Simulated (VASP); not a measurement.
# PIr2 (Fm-3m) in VASP: notebook

The runs below take PIr2 through single point, with r2SCAN.

Program: VASP 6.6.1. These are calculated values, not measurements. Logs are shortened: lines on timing, memory, paths and dates and some standing lists are left out, and cuts for length are marked.

### 1 Starting point

The structure is cubic, space group Fm-3m (No. 225). The conventional cell has a = 5.548 Å, b = 5.548 Å, c = 5.548 Å, α = 90.00°, β = 90.00°, γ = 90.00°. Around P (site symmetry m-3m) lie 8 Ir at 2.40 Å. Ir (site symmetry -43m) is surrounded by 4 P at 2.40 Å.

### 2 Single point, r2SCAN

Input file POSCAR:

```
PIr2
1.0
    0.0000000000      2.7738467637      2.7738467637
    2.7738467637      0.0000000000      2.7738467637
    2.7738467637      2.7738467637      0.0000000000
P Ir
1 2
Direct
    0.0000000000      0.0000000000      0.0000000000
    0.2500000000      0.2500000000      0.2500000000
    0.7500000000      0.7500000000      0.7500000000
```

Input file INCAR.step1:

```
SYSTEM = PIr2
PREC = Accurate
ENCUT = 520
ISMEAR = 0
SIGMA = 0.1
LREAL = .FALSE.
LASPH = .TRUE.
NELM = 100
NBANDS = 18
GGA = PE
ALGO = Normal
EDIFF = 1E-4
LWAVE = .TRUE.
LCHARG = .FALSE.
```

Input file INCAR.step2:

```
SYSTEM = PIr2
PREC = Accurate
ENCUT = 520
EDIFF = 1E-6
ISMEAR = 0
SIGMA = 0.1
LREAL = .FALSE.
LASPH = .TRUE.
NELM = 100
ALGO = Normal
ISIF = 2
LWAVE = .FALSE.
LCHARG = .FALSE.
METAGGA = R2SCAN
LMIXTAU = .TRUE.
NBANDS = 18
ISTART = 1
```

Input file KPOINTS:

```
Automatic mesh
0
G
  14 14 14
  0 0 0
```

Potentials or basis: VASP PAW PBE potentials, release 64 (P, Ir).

Launch:

```sh
$ cat potpaw_PBE.64/P/POTCAR potpaw_PBE.64/Ir/POTCAR > POTCAR
$ cp INCAR.step1 INCAR
$ mpirun -np 1 vasp_std > vasp.out
$ cp INCAR.step2 INCAR
$ mpirun -np 1 vasp_std > vasp.out
```

OUTCAR:

```text
SYSTEM = PIr2
   PREC = Accurate
   ENCUT = 520
   EDIFF = 1E-6
   ISMEAR = 0
   LREAL = .FALSE.
   LASPH = .TRUE.
   NELM = 100
   ISIF = 2
   METAGGA = R2SCAN
   ISTART = 1

 ion  position               nearest neighbor table
   1  0.000  0.000  0.000-   3 2.40   3 2.40   3 2.40   2 2.40   3 2.40   2 2.40   2 2.40   2 2.40

   2  0.250  0.250  0.250-   1 2.40   1 2.40   1 2.40   1 2.40   3 2.77   3 2.77   3 2.77   3 2.77
                             3 2.77   3 2.77
   3  0.750  0.750  0.750-   1 2.40   1 2.40   1 2.40   1 2.40   2 2.77   2 2.77   2 2.77   2 2.77
                             2 2.77   2 2.77

  LATTYP: Found a face centered cubic cell.
 ALAT       =     5.5476935274

  Lattice vectors:

 A1 = (   0.0000000000,   2.7738467637,   2.7738467637)
 A2 = (   2.7738467637,   0.0000000000,   2.7738467637)
 A3 = (   2.7738467637,   2.7738467637,   0.0000000000)

Analysis of symmetry for initial positions (statically):
=====================================================================
 Subroutine PRICEL returns:
 Original cell was already a primitive cell.

 Routine SETGRP: Setting up the symmetry group for a
 face centered cubic supercell.

 Subroutine GETGRP returns: Found 48 space group operations
 (whereof 48 operations were pure point group operations)
 out of a pool of 48 trial point group operations.

The static configuration has the point symmetry O_h .

Analysis of symmetry for dynamics (positions and initial velocities):
=====================================================================
 Subroutine PRICEL returns:
 Original cell was already a primitive cell.

 Routine SETGRP: Setting up the symmetry group for a
 face centered cubic supercell.

 Subroutine GETGRP returns: Found 48 space group operations
 (whereof 48 operations were pure point group operations)
 out of a pool of 48 trial point group operations.

The dynamic configuration has the point symmetry O_h .

 Subroutine INISYM returns: Found 48 space group operations
 (whereof 48 operations are pure point group operations),
 and found     1 'primitive' translations

----------------------------------------------------------------------------------------

                                     Primitive cell

  volume of cell :      42.6852

  direct lattice vectors                    reciprocal lattice vectors
     0.000000000  2.773846764  2.773846764    -0.180255091  0.180255091  0.180255091
     2.773846764  0.000000000  2.773846764     0.180255091 -0.180255091  0.180255091
     2.773846764  2.773846764  0.000000000     0.180255091  0.180255091 -0.180255091

  length of vectors
     3.922811713  3.922811713  3.922811713     0.312210975  0.312210975  0.312210975

  position of ions in fractional coordinates (direct lattice)
     0.000000000  0.000000000  0.000000000
     0.250000000  0.250000000  0.250000000
     0.750000000  0.750000000  0.750000000

  ion indices of the primitive-cell ions
   primitive index   ion index
                 1           1
                 2           2
                 3           3

----------------------------------------------------------------------------------------

 KPOINTS: Automatic mesh

Automatic generation of k-mesh.
 Grid dimensions read from file:
 generate k-points for:   14   14   14

 Generating k-lattice:

  Cartesian coordinates                     Fractional coordinates (reciprocal lattice)
    -0.012875364  0.012875364  0.012875364     0.071428571  0.000000000  0.000000000
     0.012875364 -0.012875364  0.012875364     0.000000000  0.071428571  0.000000000
     0.012875364  0.012875364 -0.012875364     0.000000000  0.000000000  0.071428571

  Length of vectors
     0.022300784  0.022300784  0.022300784

  Shift w.r.t. Gamma in fractional coordinates (k-lattice)
     0.000000000  0.000000000  0.000000000

 Subroutine IBZKPT returns following result:
 ===========================================

 Found    104 irreducible k-points:

 Following reciprocal coordinates:
            Coordinates               Weight
  0.000000  0.000000  0.000000      1.000000
  0.071429  0.000000  0.000000      8.000000
  0.142857  0.000000  0.000000      8.000000
  0.214286  0.000000  0.000000      8.000000
  0.285714  0.000000  0.000000      8.000000
  0.357143  0.000000  0.000000      8.000000
[... 16 lines left out ...]
  0.214286  0.142857  0.000000     24.000000
  0.285714  0.142857  0.000000     24.000000
 [... further k-points ...]
   k-points           NKPTS =    104   k-points in BZ     NKDIM =    104   number of bands    NBANDS=     18
   number of dos      NEDOS =    301   number of ions     NIONS =      3
   total plane-waves  NPLWV =  27000
   dimension x,y,z NGX =    30 NGY =   30 NGZ =   30
   dimension x,y,z NGXF=    60 NGYF=   60 NGZF=   60
   ions per type =               1   2
   NGX,Y,Z   is equivalent  to a cutoff of  12.71, 12.71, 12.71 a.u.
   NGXF,Y,Z  is equivalent  to a cutoff of  25.43, 25.43, 25.43 a.u.
 SYSTEM =  PIr2
   PREC   = accura    normal or accurate (medium, high low for compatibility)
   ISTART =      1    job   : 0-new  1-cont  2-samecut
   ICHARG =      0    charge: 1-file 2-atom 10-const
   ISPIN  =      1    spin polarized calculation?
   LNONCOLLINEAR =      F non collinear calculations
   LSORBIT =      F    spin-orbit coupling
   LASPH  =      T    aspherical Exc in radial PAW
   ENCUT  =  520.0 eV  38.22 Ry    6.18 a.u.   7.29  7.29  7.29*2*pi/ulx,y,z
   NELM   =    100;   NELMIN=  2; NELMDL=  0     # of ELM steps
   EDIFF  = 0.1E-05   stopping-criterion for ELM
   LREAL  =      F    real-space projection
   EDIFFG = 0.1E-04   stopping-criterion for IOM
   NSW    =      0    number of steps for IOM
   IBRION =     -1    ionic relax: 0-MD 1-quasi-New 2-CG
   NFREE  =      0    steps in history (QN), initial steepest desc. (CG)
   ISIF   =      2    stress and relaxation
   ISYM   =      2    0-nonsym 1-usesym 2-fastsym
   POTIM  = 0.5000    time-step for ionic-motion
   TEBEG  =    0.0;   TEEND  =   0.0 temperature during run
   PSTRESS=    0.0 pullay stress
   NELECT =      23.0000    total number of electrons
   NUPDOWN=      -1.0000    fix difference up-down
   EMIN   =  10.00;   EMAX   =-10.00  energy-range for DOS
   EFERMI =   0.00;   METHOD = LEGACY
   ISMEAR =     0;   SIGMA  =   0.10  broadening in eV -4-tet -1-fermi 0-gaus
   EFERMI_NEDOS =   21; number of points for ismear=-14 and -15
   IALGO  =     38    algorithm
   IMIX   =      4    mixing-type and parameters
     AMIX     =   0.40;   BMIX     =  1.00
     AMIX_MAG =   1.60;   BMIX_MAG =  1.00
  volume/ion in A,a.u.               =      14.23        96.02
  Fermi-wavevector in a.u.,A,eV,Ry     =   1.332166  2.517429 24.145797  1.774666
  Thomas-Fermi vector in A             =   2.461121
   LORBIT       =      0    0 simple, 1 ext, 2 COOP (PROOUT), +10 PAW based schemes
   METAGGA = R2SCAN    functional components
   LHFCALC =     F    Hartree Fock is set to
   AEXX    =    0.0000 exact exchange contribution
   IVDW    =     0    specifies the selected vdW correction
   LEPSILON=     F    determine dielectric tensor
   LRPA    =     F    only Hartree local field effects (RPA)
 non-spin polarized calculation
 Gauss-broadening in eV      SIGMA  =   0.10
  energy-cutoff  :      520.00
  volume of cell :       42.69
 maximum number of plane-waves:      1173
 NGX is ok and might be reduce to    30
   NGX = 15   NGY = 15   NGZ = 15

 number of electron      23.0000000 magnetization

 Free energy of the ion-electron system (eV)
  ---------------------------------------------------
  ext. energy  EPLUGINS =         0.00000000
  ---------------------------------------------------
  free energy    TOTEN  =      -115.13024632 eV

  energy without entropy =     -115.12711927  energy(sigma->0) =     -115.12868279

 E-fermi :   9.7225     XC(G=0): -13.9872

 val. band max:        9.7217730726   @ k =   0.5000   0.3571   0.1429
 cond. band min:       9.7633933239   @ k =  -0.1429   0.0714   0.0000
 fundamental gap:      0.0416202513
 Fermi energy:         9.7225121150

 k-point     1 :       0.0000    0.0000    0.0000
  band No.  band energies     occupation
      1      -5.4057      2.00000
      2       1.7649      2.00000
      3       1.7649      2.00000
      4       1.7649      2.00000
      5       3.6121      2.00000
      6       3.6121      2.00000
[... 10 lines left out ...]
     17      14.9169      0.00000
     18      14.9169      0.00000

 k-point     2 :       0.0714    0.0000    0.0000
  band No.  band energies     occupation
      1      -5.3390      2.00000
      2       1.7400      2.00000
      3       1.8100      2.00000
      4       1.8100      2.00000
      5       3.6716      2.00000
      6       3.6716      2.00000
[... 10 lines left out ...]
     17      15.3358      0.00000
     18      15.3358      0.00000

 k-point     3 :       0.1429    0.0000    0.0000
  band No.  band energies     occupation
      1      -5.1463      2.00000
      2       1.6799      2.00000
      3       1.9416      2.00000
      4       1.9416      2.00000
      5       3.8492      2.00000
      6       3.8492      2.00000
[... 10 lines left out ...]
     17      16.1306      0.00000
     18      16.1306      0.00000

 k-point     4 :       0.2143    0.0000    0.0000
  band No.  band energies     occupation
      1      -4.8512      2.00000
      2       1.6181      2.00000
      3       2.1480      2.00000
      4       2.1480      2.00000
      5       4.1421      2.00000
      6       4.1421      2.00000
[... 375 lines left out ...]
      4       2.1467      2.00000
      5       3.7662      2.00000
      6       4.0390      2.00000
[... 10 lines left out ...]
     17      16.3080      0.00000
     18      16.3080      0.00000

 k-point    23 :       0.2143    0.1429    0.0000
  band No.  band energies     occupation
      1      -4.8485      2.00000
      2       1.2695      2.00000
      3       2.3414      2.00000
      4       2.3645      2.00000
      5       3.8997      2.00000
      6       4.2758      2.00000
[... 10 lines left out ...]
     17      16.9000      0.00000
     18      16.9113      0.00000

 k-point    24 :       0.2857    0.1429    0.0000
  band No.  band energies     occupation
      1      -4.5503      2.00000
      2       1.2231      2.00000
      3       2.5407      2.00000
      4       2.6249      2.00000
      5       4.1555      2.00000
      6       4.5904      2.00000
[... 10 lines left out ...]
     17      17.5065      0.00000
     18      17.5255      0.00000

 [... further k-points ...]

------------------------ aborting loop because EDIFF is reached ----------------------------------------

  FORCE on cell =-STRESS in cart. coord.  units (eV):
  Direction    XX          YY          ZZ          XY          YZ          ZX
  --------------------------------------------------------------------------------------
  -------------------------------------------------------------------------------------
  Total        0.4219664      0.4219664      0.4219664      0.0000000      0.0000000     -0.0000000
  in kB       15.8383929     15.8383929     15.8383929      0.0000000      0.0000000     -0.0000000
  external PRESSURE =      15.8383929 kB  Pullay stress =       0.0000000 kB

 VOLUME and BASIS-vectors are now :
 -----------------------------------------------------------------------------
  energy-cutoff  :      520.00
  volume of cell :       42.69
      direct lattice vectors                 reciprocal lattice vectors
     0.000000000  2.773846764  2.773846764    -0.180255091  0.180255091  0.180255091
     2.773846764  0.000000000  2.773846764     0.180255091 -0.180255091  0.180255091
     2.773846764  2.773846764  0.000000000     0.180255091  0.180255091 -0.180255091

 POSITION                                       TOTAL-FORCE (eV/Angst)
 -----------------------------------------------------------------------------------
      0.00000      0.00000      0.00000        -0.000000      0.000000     -0.000000
      1.38692      1.38692      1.38692         0.000000      0.000000     -0.000000
      4.16077      4.16077      4.16077        -0.000000     -0.000000      0.000000
 -----------------------------------------------------------------------------------
    total drift:                               -0.000000      0.000000      0.000000

  FREE ENERGIE OF THE ION-ELECTRON SYSTEM (eV)
  ---------------------------------------------------
  free  energy   TOTEN  =      -115.1302463193 eV

  energy  without entropy=     -115.1271192692  energy(sigma->0) =     -115.12868279
```

Run time: 2.1 min. Hardware: 1 thread of Intel Xeon 6975P-C (Granite Rapids), shared host; peak memory 0.22 GiB.

What came out:

```
Free energy            : -115.1302 eV
Pressure               : 1.6 GPa
Band gap on the k mesh : none (metal or under the smearing width)
```

Caveat: the PAW data sets were made with another functional, which shifts forces and pressure a little. Spin-orbit coupling is left out, which matters for the levels of Ir.

### 3 Single point, r2SCAN

This run uses another cell than the first one, of 13.37 Å³/atom, 0.940 times its volume.

Input file POSCAR:

```
PIr2
1.0
    0.0000000000      2.7172217575      2.7172217575
    2.7172217575      0.0000000000      2.7172217575
    2.7172217575      2.7172217575      0.0000000000
P Ir
1 2
Direct
    0.0000000000      0.0000000000      0.0000000000
    0.2500000000      0.2500000000      0.2500000000
    0.7500000000      0.7500000000      0.7500000000
```

Input file INCAR.step1:

```
PREC     = Accurate       # precision mode
ENCUT    = 520            # plane-wave cutoff, eV
ISMEAR   = 0              # smearing method
SIGMA    = 0.1            # smearing width, eV
LREAL    = False          # projectors in reciprocal space
LASPH    = True           # aspherical terms in the spheres
NELM     = 100            # most SCF steps
NBANDS   = 18             # bands
GGA      = PE             # functional
ALGO     = Normal         # electronic algorithm
EDIFF    = 1E-4           # SCF threshold, eV
LWAVE    = True           # write WAVECAR
LCHARG   = False          # write CHGCAR
```

Input file INCAR.step2:

```
PREC     = Accurate       # precision mode
ENCUT    = 520            # plane-wave cutoff, eV
EDIFF    = 1E-6           # SCF threshold, eV
ISMEAR   = 0              # smearing method
SIGMA    = 0.1            # smearing width, eV
LREAL    = False          # projectors in reciprocal space
LASPH    = True           # aspherical terms in the spheres
NELM     = 100            # most SCF steps
ALGO     = Normal         # electronic algorithm
ISIF     = 2              # what is computed and relaxed
LWAVE    = False          # write WAVECAR
LCHARG   = False          # write CHGCAR
METAGGA  = R2SCAN         # meta-GGA
LMIXTAU  = True         
NBANDS   = 18             # bands
ISTART   = 1
```

Input file KPOINTS:

```
regular mesh
0
Gamma
  14 14 14
```

Potentials or basis: VASP PAW PBE potentials, release 64 (P, Ir).

Launch:

```sh
$ cat potpaw_PBE.64/P/POTCAR potpaw_PBE.64/Ir/POTCAR > POTCAR
$ cp INCAR.step1 INCAR
$ mpirun -np 1 vasp_std > vasp.out
$ cp INCAR.step2 INCAR
$ mpirun -np 1 vasp_std > vasp.out
```

Run time: 2.1 min. Hardware: 1 thread of Intel Xeon 6975P-C (Granite Rapids), shared host; peak memory 0.22 GiB.

It converged, with:

```
Free energy            : -114.9363 eV
Pressure               : 23.9 GPa
Band gap on the k mesh : none (metal or under the smearing width)
```

Levels at points of the mesh, in eV from the Fermi level:
```csv
k point,band 8,band 9,band 10,band 11,band 12,band 13,band 14,band 15,band 16,band 17
"(0.00, 0.00, 0.00)",-0.70,-0.70,0.98,1.92,1.92,4.96,4.96,4.96,5.37,5.37
"(0.50, 0.00, 0.00)",-3.24,-3.24,-2.93,-2.93,-2.83,4.61,4.97,4.97,8.85,8.85
"(0.50, 0.50, 0.00)",-2.86,-2.86,-1.03,-1.03,-0.14,1.75,2.05,6.18,7.48,8.84
```

Caveat: so large a pressure means that the cell lies far from this level's equilibrium, or that cutoff or potentials fall short; the potentials were made for another functional, which shifts forces and pressure. The run has no spin-orbit coupling, so splittings on Ir are missing.

### 4 Single point, r2SCAN

This run uses another cell than the first one, of 15.08 Å³/atom, 1.060 times its volume.

Input file POSCAR:

```
PIr2
1.0
    0.0000000000      2.8282497277      2.8282497277
    2.8282497277      0.0000000000      2.8282497277
    2.8282497277      2.8282497277      0.0000000000
P Ir
1 2
Direct
    0.0000000000      0.0000000000      0.0000000000
    0.2500000000      0.2500000000      0.2500000000
    0.7500000000      0.7500000000      0.7500000000
```

Input file INCAR.step1:

```
SYSTEM = PIr2
PREC = Accurate
ENCUT = 520
ISMEAR = 0
SIGMA = 0.1
LREAL = .FALSE.
LASPH = .TRUE.
NELM = 100
NBANDS = 18
GGA = PE
ALGO = Normal
EDIFF = 1E-4
LWAVE = .TRUE.
LCHARG = .FALSE.
```

Input file INCAR.step2:

```
SYSTEM = PIr2
PREC = Accurate
ENCUT = 520
EDIFF = 1E-6
ISMEAR = 0
SIGMA = 0.1
LREAL = .FALSE.
LASPH = .TRUE.
NELM = 100
ALGO = Normal
ISIF = 2
LWAVE = .FALSE.
LCHARG = .FALSE.
METAGGA = R2SCAN
LMIXTAU = .TRUE.
NBANDS = 18
ISTART = 1
```

Input file KPOINTS:

```
regular mesh
0
G
  14 14 14
  0 0 0
```

Launch:

```sh
$ cat potpaw_PBE.64/P/POTCAR potpaw_PBE.64/Ir/POTCAR > POTCAR
$ cp INCAR.step1 INCAR
$ mpirun -np 1 vasp_std > vasp.out
$ cp INCAR.step2 INCAR
$ mpirun -np 1 vasp_std > vasp.out
```

It took 2.3 min on 1 thread of Intel Xeon 6975P-C (Granite Rapids), shared host; peak memory 0.23 GiB.

It converged, with:

```yaml
Free_energy: -115.0240 eV
Pressure: -14.0 GPa
Band_gap_on_the_k_mesh: none (metal or under the smearing width)
```

Levels at points of the mesh, in eV from the Fermi level:
```
           k point  band 9  band 10  band 11  band 12  band 13  band 14  band 15  band 16
(0.00, 0.00, 0.00)   -0.62     0.64     1.53     1.53     4.32     4.32     4.32     5.06
(0.50, 0.00, 0.00)   -2.70    -2.45    -2.45    -2.40     3.56     4.18     4.18     8.25
(0.50, 0.50, 0.00)   -2.38    -0.79    -0.79    -0.19     1.40     1.64     5.29     6.41
```

Caveat: the PAW data sets were made with another functional, which shifts forces and pressure a little.

### 5 Summary

```csv
cell,gap on the mesh (eV),pressure (GPa)
"Fm-3m, 14.23 Å³/atom",none,1.6
"Fm-3m, 13.37 Å³/atom",none,23.9
"Fm-3m, 15.08 Å³/atom",none,-14.0
```

Alike in all rows: task single point; level r2SCAN; potentials or basis VASP PAW PBE potentials, release 64 (P, Ir); no spin polarisation; k mesh 14 × 14 × 14; cutoff (eV) 520; smearing gaussian 0.1 eV.

Every run on the cell as given and a fine mesh finds a metal.

Caveats: the PAW data sets were made with another functional, which shifts forces and pressure a little (some runs); so large a pressure means that the cell lies far from this level's equilibrium, or that cutoff or potentials fall short (some runs); the potentials were made for another functional, which shifts forces and pressure (some runs).

Total energies depend on the potentials used, so only differences within one code and one set of settings carry meaning.
